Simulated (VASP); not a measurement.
# NaLiICl (P4/mmm) in VASP: a series of runs, part 2 of 2

VASP 6.6.1. The steps go on from the part before.

## 4. Single point, PBEsol (strain -0.080 along x and y, +0.000 along z)

INCAR reads:

```
SYSTEM = NaLiICl
PREC = Accurate ; ENCUT = 520
EDIFF = 1E-7 ; ISMEAR = 0
SIGMA = 0.05 ; LREAL = .FALSE.
LASPH = .TRUE. ; NELM = 60
ALGO = Normal ; ISIF = 2
LWAVE = .FALSE. ; LCHARG = .TRUE.
GGA = PS ; LELF = .TRUE.
LVHAR = .TRUE. ; NBANDS = 20
```

KPOINTS reads:

```
Automatic mesh
0
G
  6 6 4
  0 0 0
```

POSCAR reads:

```
NaLiICl
1.0
    3.7643051200      0.0000000000      0.0000000000
    0.0000000000      3.7643051200      0.0000000000
    0.0000000000      0.0000000000      6.2153440000
Na Li I Cl
1 1 1 1
Direct
    0.5000000000      0.5000000000      0.5000000000
    0.0000000000      0.0000000000      0.0000000000
    0.5000000000      0.5000000000      0.0000000000
    0.0000000000      0.0000000000      0.5000000000
```

Potentials or basis: VASP PAW PBE potentials, release 64 (Na_pv, Li_sv, I, Cl).

Run with:

```sh
cat potpaw_PBE.64/Na_pv/POTCAR potpaw_PBE.64/Li_sv/POTCAR potpaw_PBE.64/I/POTCAR potpaw_PBE.64/Cl/POTCAR > POTCAR
mpirun -np 1 vasp_std > vasp.out
```

OUTCAR:

```text
SYSTEM = NaLiICl
   PREC = Accurate
   ENCUT = 520
   EDIFF = 1E-7
   ISMEAR = 0
   LREAL = .FALSE.
   LASPH = .TRUE.
   NELM = 60
   ISIF = 2
   GGA = PS

 ion  position               nearest neighbor table
   1  0.500  0.500  0.500-   4 2.66   4 2.66   4 2.66   4 2.66   3 3.11   3 3.11
   2  0.000  0.000  0.000-   3 2.66   3 2.66   3 2.66   3 2.66
   3  0.500  0.500  0.000-   2 2.66   2 2.66   2 2.66   2 2.66   1 3.11   1 3.11
   4  0.000  0.000  0.500-   1 2.66   1 2.66   1 2.66   1 2.66

  LATTYP: Found a simple tetragonal cell.
 ALAT       =     3.7643051200
 C/A-ratio  =     1.6511265165

  Lattice vectors:

 A1 = (   3.7643051200,   0.0000000000,   0.0000000000)
 A2 = (   0.0000000000,   3.7643051200,   0.0000000000)
 A3 = (   0.0000000000,   0.0000000000,   6.2153440000)

Analysis of symmetry for initial positions (statically):
=====================================================================
 Subroutine PRICEL returns:
 Original cell was already a primitive cell.

 Routine SETGRP: Setting up the symmetry group for a
[... 167 lines left out ...]
  ext. energy  EPLUGINS =         0.00000000
  ---------------------------------------------------
  free energy    TOTEN  =       -12.73433667 eV

  energy without entropy =      -12.73433667  energy(sigma->0) =      -12.73433667

 E-fermi :   2.6304     XC(G=0):  -8.7858

 val. band max:        2.3216707520   @ k =   0.5000   0.0000   0.5000
 cond. band min:       6.3752445749   @ k =   0.5000   0.0000   0.5000
 fundamental gap:      4.0535738229
 Fermi energy:         2.6304273161

 k-point     1 :       0.0000    0.0000    0.0000
  band No.  band energies     occupation
      1     -42.2434      2.00000
      2     -19.5590      2.00000
      3     -19.5055      2.00000
      4     -19.5055      2.00000
      5     -11.5420      2.00000
      6      -9.8390      2.00000
[... 541 lines left out ...]
     19      12.6705      0.00000
     20      12.8798      0.00000

 [... further k-points ...]
[... 5 lines left out ...]
  --------------------------------------------------------------------------------------
  -------------------------------------------------------------------------------------
  Total        3.5895058      3.5895058      0.2475567      0.0000000      0.0000000      0.0000000
  in kB       65.2995867     65.2995867      4.5035031      0.0000000      0.0000000      0.0000000
  external PRESSURE =      45.0342255 kB  Pullay stress =       0.0000000 kB

 VOLUME and BASIS-vectors are now :
 -----------------------------------------------------------------------------
  energy-cutoff  :      520.00
  volume of cell :       88.07
      direct lattice vectors                 reciprocal lattice vectors
     3.764305120  0.000000000  0.000000000     0.265653279  0.000000000  0.000000000
     0.000000000  3.764305120  0.000000000     0.000000000  0.265653279  0.000000000
     0.000000000  0.000000000  6.215344000     0.000000000  0.000000000  0.160892140

 POSITION                                       TOTAL-FORCE (eV/Angst)
 -----------------------------------------------------------------------------------
      1.88215      1.88215      3.10767         0.000000      0.000000      0.000000
      0.00000      0.00000      0.00000         0.000000      0.000000      0.000000
      1.88215      1.88215      0.00000         0.000000      0.000000      0.000000
      0.00000      0.00000      3.10767         0.000000      0.000000      0.000000
 -----------------------------------------------------------------------------------
    total drift:                                0.000000      0.000000      0.000000

  FREE ENERGIE OF THE ION-ELECTRON SYSTEM (eV)
  ---------------------------------------------------
  free  energy   TOTEN  =       -12.7343366732 eV

  energy  without entropy=      -12.7343366732  energy(sigma->0) =      -12.73433667
```

OSZICAR:

```text
N       E                     dE             d eps       ncg     rms          rms(c)
DAV:   1     0.170510288653E+03    0.17051E+03   -0.10401E+04  1200   0.116E+03
DAV:   2     0.202522190494E+01   -0.16849E+03   -0.16047E+03  1400   0.266E+02
DAV:   3    -0.122332074145E+02   -0.14258E+02   -0.14170E+02  1528   0.799E+01
DAV:   4    -0.129407276248E+02   -0.70752E+00   -0.70553E+00  2072   0.157E+01
DAV:   5    -0.129488153054E+02   -0.80877E-02   -0.80835E-02  1540   0.165E+00    0.328E+00
DAV:   6    -0.127482210947E+02    0.20059E+00   -0.30919E-01  1640   0.344E+00    0.224E+00
DAV:   7    -0.127315276293E+02    0.16693E-01   -0.15650E-01  1612   0.210E+00    0.120E+00
DAV:   8    -0.127345527010E+02   -0.30251E-02   -0.22443E-02  1604   0.874E-01    0.211E-01
DAV:   9    -0.127341697543E+02    0.38295E-03   -0.24849E-03  1628   0.321E-01    0.807E-02
DAV:  10    -0.127343314706E+02   -0.16172E-03   -0.35585E-04  1388   0.113E-01    0.228E-02
DAV:  11    -0.127343357296E+02   -0.42590E-05   -0.36613E-05  1744   0.355E-02    0.755E-03
DAV:  12    -0.127343365249E+02   -0.79533E-06   -0.23219E-06  1448   0.951E-03    0.215E-03
DAV:  13    -0.127343366648E+02   -0.13983E-06   -0.32702E-07  1476   0.371E-03    0.113E-03
DAV:  14    -0.127343366732E+02   -0.84026E-08   -0.27284E-08   852   0.116E-03
   1 F= -.12734337E+02 E0= -.12734337E+02  d E =-.329070E-19
```

stdout:

```text
POSCAR found type information on POSCAR NaLiI Cl
 POSCAR found :  4 types and       4 ions
 scaLAPACK will be used
 -----------------------------------------------------------------------------
|                                                                             |
|                                                                             |
|     You enforced a specific xc type in the INCAR file but a different       |
|     I HOPE YOU KNOW WHAT YOU ARE DOING!                                     |
|                                                                             |
 -----------------------------------------------------------------------------

 LDA part: xc-table for (Slater+PW92), standard interpolation
 POSCAR, INCAR and KPOINTS ok, starting setup
 FFT: planning ... GRIDC
 FFT: planning ... GRID_SOFT
 FFT: planning ... GRID
 WAVECAR not read
 entering main loop
```

It took 53 s on 1 thread of Intel Xeon 6975P-C, shared host; peak memory 0.22 GiB.

What came out:

* Free energy: -12.7343 eV
* Band gap on the k mesh: 4.05 eV

Caveat: the cell differs from its parent crystal (strain -0.080 along x and y, +0.000 along z); the cutoff is under 1.25 times the usual one of these potentials, so pressure, stress and relaxed cells hold a basis-set (Pulay) error; the PAW data sets were made with another functional, which shifts forces and pressure a little; spin-orbit coupling is left out, which moves the levels of the heavy elements. A k mesh can miss the band edges.

## 5. Single point, PBEsol (strain -0.040 along x and y, -0.080 along z)

INCAR reads:

```
  ALGO = Normal
  EDIFF = 1E-6
  ENCUT = 520
  GGA = PS
  ISIF = 2
  ISMEAR = 0
  LASPH = True
  LCHARG = False
  LREAL = False
  LWAVE = False
  NBANDS = 20
  NELM = 80
  PREC = Accurate
  SIGMA = 0.05
```

KPOINTS reads:

```
k-points
0
Gamma
  6 6 4
```

POSCAR reads:

```
NaLiICl
1.0
    3.9279705600      0.0000000000      0.0000000000
    0.0000000000      3.9279705600      0.0000000000
    0.0000000000      0.0000000000      5.7181164800
Na Li I Cl
1 1 1 1
Direct
    0.5000000000      0.5000000000      0.5000000000
    0.0000000000      0.0000000000      0.0000000000
    0.5000000000      0.5000000000      0.0000000000
    0.0000000000      0.0000000000      0.5000000000
```

Potentials or basis: VASP PAW PBE potentials, release 64 (Na_pv, Li_sv, I, Cl).

Run with:

```sh
cat potpaw_PBE.64/Na_pv/POTCAR potpaw_PBE.64/Li_sv/POTCAR potpaw_PBE.64/I/POTCAR potpaw_PBE.64/Cl/POTCAR > POTCAR
mpirun -np 1 vasp_std > vasp.out
```

OUTCAR:

```text
EDIFF = 1E-6
   ENCUT = 520
   GGA = PS
   ISIF = 2
   ISMEAR = 0
   LASPH = True
   LREAL = False
   NELM = 80
   PREC = Accurate

 ion  position               nearest neighbor table
   1  0.500  0.500  0.500-   3 2.86   3 2.86
   2  0.000  0.000  0.000-   3 2.78   3 2.78   3 2.78   3 2.78
   3  0.500  0.500  0.000-   2 2.78   2 2.78   2 2.78   2 2.78   1 2.86   1 2.86
   4  0.000  0.000  0.500-

  LATTYP: Found a simple tetragonal cell.
 ALAT       =     3.9279705600
 C/A-ratio  =     1.4557432121

  Lattice vectors:

 A1 = (   3.9279705600,   0.0000000000,   0.0000000000)
 A2 = (   0.0000000000,   3.9279705600,   0.0000000000)
 A3 = (   0.0000000000,   0.0000000000,   5.7181164800)

Analysis of symmetry for initial positions (statically):
=====================================================================
 Subroutine PRICEL returns:
 Original cell was already a primitive cell.

 Routine SETGRP: Setting up the symmetry group for a
 simple tetragonal supercell.

[... 162 lines left out ...]

 Free energy of the ion-electron system (eV)
  ---------------------------------------------------
  ext. energy  EPLUGINS =         0.00000000
  ---------------------------------------------------
  free energy    TOTEN  =       -12.85214014 eV

  energy without entropy =      -12.85214014  energy(sigma->0) =      -12.85214014

 E-fermi :   2.3616     XC(G=0):  -8.8085

 val. band max:        2.0278324191   @ k =   0.5000   0.0000   0.5000
 cond. band min:       6.6276800389   @ k =   0.0000   0.0000   0.0000
 fundamental gap:      4.5998476198
 Fermi energy:         2.3615941832

 k-point     1 :       0.0000    0.0000    0.0000
  band No.  band energies     occupation
      1     -42.2694      2.00000
      2     -19.6880      2.00000
      3     -19.6216      2.00000
      4     -19.6216      2.00000
      5     -11.5059      2.00000
      6      -9.6315      2.00000
[... 541 lines left out ...]
     19      12.6691      0.00000
     20      13.1117      0.00000

 [... further k-points ...]
[... 5 lines left out ...]
  --------------------------------------------------------------------------------------
  -------------------------------------------------------------------------------------
  Total        1.5591535      1.5591535      2.3049517      0.0000000      0.0000000      0.0000000
  in kB       28.3145718     28.3145718     41.8584336      0.0000000      0.0000000      0.0000000
  external PRESSURE =      32.8291924 kB  Pullay stress =       0.0000000 kB

 VOLUME and BASIS-vectors are now :
 -----------------------------------------------------------------------------
  energy-cutoff  :      520.00
  volume of cell :       88.22
      direct lattice vectors                 reciprocal lattice vectors
     3.927970560  0.000000000  0.000000000     0.254584393  0.000000000  0.000000000
     0.000000000  3.927970560  0.000000000     0.000000000  0.254584393  0.000000000
     0.000000000  0.000000000  5.718116480     0.000000000  0.000000000  0.174882761

 POSITION                                       TOTAL-FORCE (eV/Angst)
 -----------------------------------------------------------------------------------
      1.96399      1.96399      2.85906         0.000000      0.000000      0.000000
      0.00000      0.00000      0.00000         0.000000      0.000000      0.000000
      1.96399      1.96399      0.00000         0.000000      0.000000      0.000000
      0.00000      0.00000      2.85906         0.000000      0.000000      0.000000
 -----------------------------------------------------------------------------------
    total drift:                                0.000000      0.000000      0.000000

  FREE ENERGIE OF THE ION-ELECTRON SYSTEM (eV)
  ---------------------------------------------------
  free  energy   TOTEN  =       -12.8521401396 eV

  energy  without entropy=      -12.8521401396  energy(sigma->0) =      -12.85214014
```

stdout:

```text
POSCAR found type information on POSCAR NaLiI Cl
 POSCAR found :  4 types and       4 ions
 scaLAPACK will be used
 -----------------------------------------------------------------------------
|                                                                             |
|                                                                             |
|     You enforced a specific xc type in the INCAR file but a different       |
|     I HOPE YOU KNOW WHAT YOU ARE DOING!                                     |
|                                                                             |
 -----------------------------------------------------------------------------

 LDA part: xc-table for (Slater+PW92), standard interpolation
 POSCAR, INCAR and KPOINTS ok, starting setup
 FFT: planning ... GRIDC
 FFT: planning ... GRID_SOFT
 FFT: planning ... GRID
 WAVECAR not read
 entering main loop
```

Run time: 57 s. Hardware: 1 thread of Intel Xeon 6975P-C, shared host; peak memory 0.23 GiB.

What came out:

```
Free energy            : -12.8521 eV
Band gap on the k mesh : 4.60 eV (least direct gap 4.64 eV)
```

Caveat: the cell differs from its parent crystal (strain -0.040 along x and y, -0.080 along z); the cutoff is under 1.25 times the usual one of these potentials, so pressure, stress and relaxed cells hold a basis-set (Pulay) error; the PAW data sets were made with another functional, which shifts forces and pressure a little; spin-orbit coupling is left out, which moves the levels of the heavy elements. A k mesh can miss the band edges.

## 6. Single point, PBEsol (strain -0.080 along x and y, +0.040 along z)

INCAR reads:

```
PREC     = Accurate       # precision mode
ENCUT    = 520            # plane-wave cutoff, eV
EDIFF    = 1E-6           # SCF threshold, eV
ISMEAR   = 0              # smearing method
SIGMA    = 0.05           # smearing width, eV
LREAL    = F              # projectors in reciprocal space
LASPH    = T              # aspherical terms in the spheres
NELM     = 60             # most SCF steps
ALGO     = Normal         # electronic algorithm
ISIF     = 2              # what is computed and relaxed
LWAVE    = F              # write WAVECAR
LCHARG   = T              # write CHGCAR
GGA      = PS             # functional
LELF     = T              # ELF
LVHAR    = T            
NBANDS   = 20             # bands
```

KPOINTS reads:

```
Automatic mesh
0
Gamma
  6 6 4
```

POSCAR reads:

```
NaLiICl
1.0
    3.7643051200      0.0000000000      0.0000000000
    0.0000000000      3.7643051200      0.0000000000
    0.0000000000      0.0000000000      6.4639577600
Na Li I Cl
1 1 1 1
Direct
    0.5000000000      0.5000000000      0.5000000000
    0.0000000000      0.0000000000      0.0000000000
    0.5000000000      0.5000000000      0.0000000000
    0.0000000000      0.0000000000      0.5000000000
```

Potentials or basis: VASP PAW PBE potentials, release 64 (Na_pv, Li_sv, I, Cl).

Run with:

```sh
cat potpaw_PBE.64/Na_pv/POTCAR potpaw_PBE.64/Li_sv/POTCAR potpaw_PBE.64/I/POTCAR potpaw_PBE.64/Cl/POTCAR > POTCAR
mpirun -np 1 vasp_std > vasp.out
```

Wall time 44 s (1 thread of Intel Xeon 6975P-C, shared host); peak memory 0.22 GiB.

It converged, with:

| Item | Value |
| --- | --- |
| Free energy | -12.7314 eV |
| Band gap on the k mesh | 3.98 eV |

Levels at points of the mesh, in eV from the valence-band top:
| k point | band 10 | band 11 | band 12 | band 13 | band 14 | band 15 |
| --- | --- | --- | --- | --- | --- | --- |
| (0.00, 0.00, 0.00) | -0.83 | -0.65 | -0.65 | 4.03 | 5.74 | 5.88 |
| (0.50, 0.00, 0.00) | -1.70 | -1.40 | 0.00 | 5.42 | 5.88 | 6.86 |
| (0.50, 0.50, 0.00) | -2.40 | -1.74 | -1.05 | 4.41 | 5.56 | 5.56 |
| (0.00, 0.00, 0.50) | -1.45 | -0.76 | -0.76 | 6.02 | 6.12 | 6.17 |
| (0.50, 0.00, 0.50) | -1.40 | -1.19 | 0.00 | 3.98 | 5.49 | 6.58 |
| (0.50, 0.50, 0.50) | -2.64 | -1.75 | -1.17 | 5.07 | 6.65 | 6.84 |

Caveat: the cell differs from its parent crystal (strain -0.080 along x and y, +0.040 along z); the cutoff is under 1.25 times the usual one of these potentials, so pressure, stress and relaxed cells hold a basis-set (Pulay) error; the PAW data sets were made with another functional, which shifts forces and pressure a little; spin-orbit coupling is left out, which moves the levels of the heavy elements. A k mesh can miss the band edges.

## 7. Summary

| cell | gap on the mesh (eV) |
| --- | --- |
| a = 3.764, b = 3.764, c = 5.718 Å, 4 atoms | 4.28 |
| a = 3.764, b = 3.764, c = 5.967 Å, 4 atoms | 4.15 |
| a = 3.764, b = 3.764, c = 6.215 Å, 4 atoms | 4.05 |
| a = 3.928, b = 3.928, c = 5.718 Å, 4 atoms | 4.60 |
| a = 3.764, b = 3.764, c = 6.464 Å, 4 atoms | 3.98 |

Alike in all rows: task single point; level PBEsol; potentials or basis VASP PAW PBE potentials, release 64 (Na_pv, Li_sv, I, Cl); no spin polarisation; k mesh 6 × 6 × 4; cutoff (eV) 520; smearing gaussian 0.05 eV.

Caveats: the cutoff is under 1.25 times the usual one of these potentials, so pressure, stress and relaxed cells hold a basis-set (Pulay) error; the PAW data sets were made with another functional, which shifts forces and pressure a little; spin-orbit coupling is left out, which moves the levels of the heavy elements.

Total energies depend on the potentials used, so only differences within one code and one set of settings carry meaning.
